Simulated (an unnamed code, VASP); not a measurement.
## HfS2: VASP beside the unnamed code

One calculation is typed for both programs; each brings its own data sets. How far apart do they land? Of the first pair: The structure shown is the start of the unnamed-code relaxation below; VASP solves that cell, so the two are compared at the walk's first step.

Main program and level: unnamed code; plane waves, with VASP 6.6.1 beside it; RPBE.

## (1) Set-up

The cell holds 3 atoms: 1 Hf and 2 S. Cell: a = 3.549 Å, b = 3.549 Å, c = 29.615 Å, α = 90.0°, β = 90.0°, γ = 60.0°. Vacuum lies along c. The height across the vacuum is the one that the program set for its solve, not the one typed.

## (2) the unnamed code: relaxation, RPBE

The unnamed code runs on its default PAW (the set named soft_2) files.

The two programs are compared at the cell with which this relaxation starts, whose forces are those of its first step.

The input, input.yaml:

```yaml
crystal:
  lattice:
    - [3.5494547569, 1.8e-09, 0.0]
    - [1.77486281, 3.0738397936, 0.0]
    - [0.0, 0.0, 18.80506101]
  atoms:
    - { symbol: Hf, position: [0.0, 0.0, 0.50008804] }
    - { symbol: S, position: [0.33278501, 0.33278501, 0.57730387] }
    - { symbol: S, position: [0.66604039, 0.66604039, 0.42269613] }
  periodic: [true, true, false]
kpoints:
  mp_grid: { grid: [7, 7, 1] }
scf:
  occupations: { method: fermi_dirac, width: 0.05 }
hamiltonian:
  xc: rpbe
output:
  forces: true
  stress: true
relax:
  f_tol: 0.02
  max_steps: 50
  cell: {}
```

Command:

```bash
$ dft run input.yaml --threads 1 --pin off --max-ram 4096MiB --backend cpu --events-out ev --progress --plain --runs-dir out
```

Numbers of over 12 decimals in the logs are rounded to 6 here.

The program printed:

```text
Warning: crystal.periodic: the lattice vector that does not repeat stood 0.000° off the slab's normal, 18.805 Å along it as the deck builds it. The run solves the slab on a vector along the normal, 29.615 Å long, with every atom where it was (on the deck's vector they left 15.90 Å outside them, and the widest stretch free of ions among them is 1.46 Å). A fractional position that the run reports is one of the run's ce [...]
crystal.periodic: the lattice vector that does not repeat stood 0.000° off the slab's normal, 18.805 Å along it as the deck builds it. The run solves the slab on a vector along the normal, 29.615 Å long, with every atom where it was (on the deck's vector they left 15.90 Å outside them, and the widest stretch free of ions among them is 1.46 Å). A fractional position that the run reports is one of the run's cell, which [...]
Engine: dft, aarch64-unknown-linux-gnu
Pseudopotentials: kind: paw
Pseudopotential: Hf, paw, valence charge 26, recommended cutoff 420 eV (normal), Hf.paw
Pseudopotential: S, paw, valence charge 6, recommended cutoff 420 eV (normal), S.paw
Functional definition: RPBE
  parameter kappa = 0.804
  parameter beta = 0.066725
  exchange = rpbe_x(kappa = kappa, mu = beta*pi^2/3)
  correlation = pbe_c(beta = beta)
Crystal: 3 atoms, lattice volume = 323.111 Å³
Basis set: ecut = 420 eV, 6273 PW (Γ), exchange–correlation on 48×48×400 points (8 copies of the dense FFT grid, shifted against one another)
Bands: 23, of which v1, the nominal top of the filled ones, is band 19 counted from 1 (18 counted from 0)
Symmetry: 2 space group operations
Space group: Cm (ITA 8), of the structure as read, at distance tolerance 6.9e-5 Å
k-points: 16 of 49 (time reversal used)
Non-local potential: Hf, projectors of the file, l = 0: 3, l = 1: 2, l = 2: 2, l = 3: 3
Non-local potential: S, projectors of the file, l = 0: 2, l = 1: 2, l = 2: 2
PAW form: soft (Blöchl's): semilocal exchange-correlation on the pseudo side does not see the compensation charge
PAW frozen core: Hf, regenerated for the run's functional, and the local potential with it (the file was generated under x = pbe(κ = 0.804, μ = 0.219515), c = pbe(β = 0.066725))
PAW frozen core: S, regenerated for the run's functional, and the local potential with it (the file was generated under x = pbe(κ = 0.804, μ = 0.219515), c = pbe(β = 0.066725))
PAW one-centre angular grid: Hf, 590 points (default); XC on 64 Gauss nodes
PAW one-centre angular grid: S, 110 points (default); XC on 64 Gauss nodes
Initial density: superposition of atomic densities (neutral atoms: chi_scale 0, normalization atom), corrected by the library's trained network
Initial wavefunctions: pseudopotential atomic-orbital guess
Functional: x = rpbe, c = pbe(β = 0.066725)
[...]
relax step   2: F+E_penalty+E_count = -17549.64431520 eV  Δ(F+E_penalty+E_count) = -1.329e-1 eV  max|allowed force component| = 3.089e-1 eV/Å  Δτ_max = 0.0254 Å  P = -0.422 N/m  Ω = 347.277 Å³  energy of the carried Pulay correction = -8.345e-4 eV  fix = [c, alpha, beta]  reactions: c -0.000 N/m; alpha +0.000, beta +0.000 N/m/rad  (8 SCF iters, dr2 threshold 3.00e-7 eV, accepted)
[...]
relax step   3: F+E_penalty+E_count = -17549.64810446 eV  Δ(F+E_penalty+E_count) = -3.789e-3 eV  max|allowed force component| = 1.599e-1 eV/Å  Δτ_max = 0.0565 Å  P = -0.192 N/m  Ω = 353.454 Å³  energy of the carried Pulay correction = -1.038e-3 eV  fix = [c, alpha, beta]  reactions: c -0.000 N/m; alpha +0.000, beta +0.000 N/m/rad  (8 SCF iters, dr2 threshold 3.00e-7 eV, accepted)
[...]
relax step   4: F+E_penalty+E_count = -17549.65310933 eV  Δ(F+E_penalty+E_count) = -5.005e-3 eV  max|allowed force component| = 1.174e-2 eV/Å  Δτ_max = 0.0235 Å  P = +0.013 N/m  Ω = 349.196 Å³  energy of the carried Pulay correction = -8.982e-4 eV  fix = [c, alpha, beta]  reactions: c +0.000 N/m; alpha -0.000, beta -0.000 N/m/rad  (7 SCF iters, dr2 threshold 3.00e-7 eV, accepted)
[...]
relax step   5: F+E_penalty+E_count = -17549.65404850 eV  Δ(F+E_penalty+E_count) = -9.392e-4 eV  max|allowed force component| = 1.132e-2 eV/Å  Δτ_max = 0.0000 Å  P = +0.015 N/m  Ω = 349.196 Å³  fix = [c, alpha, beta]  reactions: c +0.000 N/m; alpha -0.000, beta -0.000 N/m/rad  stress off target by 1.48e-2 N/m on what of the cell is left free  SCF on the basis re-selected at this cell (its energy is not comparable with the rows above)  (9 SCF iters)
basis re-selected at this cell: Δ(F+E_penalty+E_count) = -9.392e-4 eV, ΔP = +0.002 N/m vs the last step (what re-selecting the basis moved, of the pressure what is left beyond the Pulay correction that the steps carried, after the strain that the cell walked since its last selection, with what the two solves' SCF thresholds leave and, on support functions, any second-order correction that the steps lacked; it is no measure of the basis error at this ecutwfc). The dense FFT grid was sized anew with the basis: this SCF ran on 25×25×200 points, the steps before it on 24×24×200, so part of this shift can come from that change (see relax.cell in the input reference). [rest of the remark cut]
SCF converged after 9 iterations
Free energy (F): -17549.654048 eV
Harris-Foulkes:  -17549.654048 eV  (|F-HF|=7.28e-12)
Internal energy: -17549.654048 eV  (E = F + TS)
E sigma→0 (E₀):  -17549.654048 eV
Entropy (-TS):   -0.000000 eV (-0.000 meV/atom)
Fermi energy:    -5.702646 eV
--- Per-component energies (eV) ---
  E_band       = -792.062743
  E_kinetic    = 631.425600
  E_local      = -76324.530371  (includes V_loc(G=0)·N_el)
  E_nonlocal   = -1189.719612
  E_hartree    = 37555.910162
  E_xc         = -494.070783
  E_vxc        = -439.203186  (∫ρ·V_xc dr)
  E_paw        = -8145.356668  (= ΣΔE_a)
  E_vpaw       = 1418.144580  (= ΣTr[D̂ρ^β])
  E_aug_tail   = 0.000002  (compensation charges beyond the density's cutoff)
  E_ewald      = 30416.946735
  E_core_change = -0.259113  (= ΣΔE_core)
  E_smearing   = -0.000000  (= −TS)
  E_closure    = 0.000000  (closes the sum)
  Σ components = -17549.654048   (vs F -17549.654048, Δ=0.00e0)
--- Forces (eV/Å), atoms counted from 1 ---
  atom   1  Hf    -0.00236178    -0.00136350    -0.00007468
  atom   2  S      0.00121325     0.00070043     0.01131617
  atom   3  S      0.00114858     0.00066310    -0.01124119
  max |Σ_I F_I| component: 2.96e-7 eV/Å
--- 2D stress c σ (N/m, compression-positive) ---
        0.014813       0.000021      -0.000000
        0.000021       0.014788       0.000000
       -0.000000       0.000000       0.000000
  P = ½ c Tr σ = 0.0148 N/m
--- Relaxed structure (4 steps of the walk, 4 accepted, 1 SCFs on fresh bases) ---
  F+E_penalty+E_count = -17549.65404850 eV   max|allowed force component| = 1.132e-2 eV/Å   (the final SCF, on the basis selected at the relaxed cell)
  cell:  # Å, volume = 349.1957 Å³
    - [3.689901, -8.028038108836036e-5, 0]
    - [1.845022, 3.195507, 0]
    - [0, 0, 29.614816]
  atoms:
    - { symbol: Hf, position: [-0.000299733, -0.000299733, 0.317513] }
    - { symbol: S, position: [0.332895, 0.332895, 0.366322] }
    - { symbol: S, position: [0.666230, 0.666230, 0.268703] }
```

The job ended after 57 s (1 thread of Arm Neoverse V1, shared host; peak memory 0.48 GiB).

Reading the cycles: dr2 is the Hartree energy of the density residual (eV), the measure of convergence; HF is the Harris–Foulkes estimate of the energy, which meets the free energy F at convergence.

## (3) VASP: single point, RPBE, start cell, pair 1

The same cell, functional, mesh and smearing now go to VASP, with its own data sets.

Lines of VASP's logs that name or quote its potential files are left out.

The input, INCAR:

```
SYSTEM = HfS2
PREC = Accurate
ENCUT = 400
EDIFF = 1E-06
NELM = 120
ISMEAR = -1
SIGMA = 0.05
LREAL = .FALSE.
ALGO = Normal
GGA = RP
NBANDS = 17
LASPH = .TRUE.
LORBIT = 11
LWAVE = .FALSE.
LCHARG = .FALSE.
ISIF = 2
LDIPOL = .TRUE.
IDIPOL = 3
DIPOL = 0.5 0.5 0.318
LVHAR = .TRUE.
GGA_COMPAT = .FALSE.
EFERMI = MIDGAP
NELMDL = -8
```

The input, POSCAR:

```
HfS2
1.0
    3.5494550000      0.0000000000      0.0000000000
    1.7748630000      3.0738400000      0.0000000000
    0.0000000000      0.0000000000     29.6148160000
Hf S
1 2
Direct
    0.0000000000      0.0000000000      0.3175500398
    0.3327849280      0.3327850506      0.3665811734
    0.6660405322      0.6660401973      0.2684071041
```

The input, KPOINTS:

```
Automatic mesh
0
Gamma
7 7 1
0 0 0
```

The projector-augmented-wave data sets are Hf_pv and S (PBE family, release 64).

Command:

```bash
$ mpirun -np 1 vasp_std
```

The program printed:

```text
[banner, memory and clock lines left out]
running    1 mpi-ranks, on    1 nodes
 distrk:  each k-point on    1 cores,    1 groups
 distr:  one band on    1 cores,    1 groups

 POSCAR found type information on POSCAR HfS
 POSCAR found :  2 types and       3 ions
|                                                                             |
|               ----> ADVICE to this user running VASP <----                  |
|                                                                             |
|     You enforced a specific xc type in the INCAR file but a different       |
|     [... a line on the potential file left out ...]
|     I HOPE YOU KNOW WHAT YOU ARE DOING!                                     |
|                                                                             |

 LDA part: xc-table for (Slater+PW92), standard interpolation
 POSCAR, INCAR and KPOINTS ok, starting setup
 FFT: planning ... GRIDC
 FFT: planning ... GRID_SOFT
 FFT: planning ... GRID
 WAVECAR not read
 entering main loop
       N       E                     dE             d eps       ncg     rms          rms(c)
DAV:   1     0.109182707202E+03    0.10918E+03   -0.83587E+03   672   0.751E+02
DAV:   2    -0.995783115541E+01   -0.11914E+03   -0.11648E+03   733   0.165E+02
DAV:   3    -0.233533035859E+02   -0.13395E+02   -0.13349E+02   761   0.563E+01
DAV:   4    -0.235518168510E+02   -0.19851E+00   -0.19806E+00   815   0.861E+00
DAV:   5    -0.235571238413E+02   -0.53070E-02   -0.53042E-02   774   0.131E+00
DAV:   6    -0.235573676927E+02   -0.24385E-03   -0.24382E-03   816   0.280E-01
DAV:   7    -0.235573810378E+02   -0.13345E-04   -0.13344E-04   808   0.610E-02
DAV:   8    -0.235573815917E+02   -0.55396E-06   -0.55392E-06   768   0.128E-02    0.535E+01
DAV:   9    -0.219711758375E+02    0.15862E+01   -0.44999E+00   661   0.103E+01    0.389E+01
DAV:  10    -0.220125627237E+02   -0.41387E-01   -0.25487E+00   770   0.911E+00    0.815E+00
DAV:  11    -0.218716225923E+02    0.14094E+00   -0.61741E-01   710   0.448E+00    0.267E+00
DAV:  12    -0.218687085970E+02    0.29140E-02   -0.46548E-02   825   0.128E+00    0.627E-01
DAV:  13    -0.218676785670E+02    0.10300E-02   -0.49167E-03   767   0.365E-01    0.500E-01
DAV:  14    -0.218666073040E+02    0.10713E-02   -0.95311E-04   789   0.164E-01    0.115E-01
[...]
DAV:  20    -0.218668688666E+02   -0.76397E-04   -0.31305E-06   704   0.702E-03    0.319E-03
DAV:  21    -0.218668956667E+02   -0.26800E-04   -0.75392E-07   644   0.308E-03    0.248E-03
DAV:  22    -0.218669167075E+02   -0.21041E-04   -0.10987E-06   576   0.284E-03    0.528E-03
DAV:  23    -0.218669224914E+02   -0.57840E-05   -0.14568E-07   614   0.117E-03    0.212E-03
DAV:  24    -0.218669273823E+02   -0.48909E-05   -0.14048E-07   613   0.105E-03    0.146E-03
DAV:  25    -0.218669289581E+02   -0.15758E-05   -0.24653E-08   614   0.462E-04    0.137E-03
DAV:  26    -0.218669302577E+02   -0.12996E-05   -0.21457E-08   594   0.408E-04    0.169E-04
DAV:  27    -0.218669304558E+02   -0.19810E-06   -0.16254E-09   581   0.150E-04
   1 F= -.21866930E+02 E0= -.21866930E+02  d E =-.152743E-05
```

(Part 1 of 2 ends here.)

[Lines on the potential files, build, host, timing and source positions are cut from VASP's logs without a mark.]

[Logs are printed without paths, hosts, clocks, repeated set-up lines and the standing remarks that a program may print on its own settings, such as how far it seeks lower states.]

[Hosts, paths, dates, database ids (printed as entryN), source tags and the programs' standing remarks are cut or masked in the printed files.]

[VASP runs that did not converge can be left out without a line of their own.]
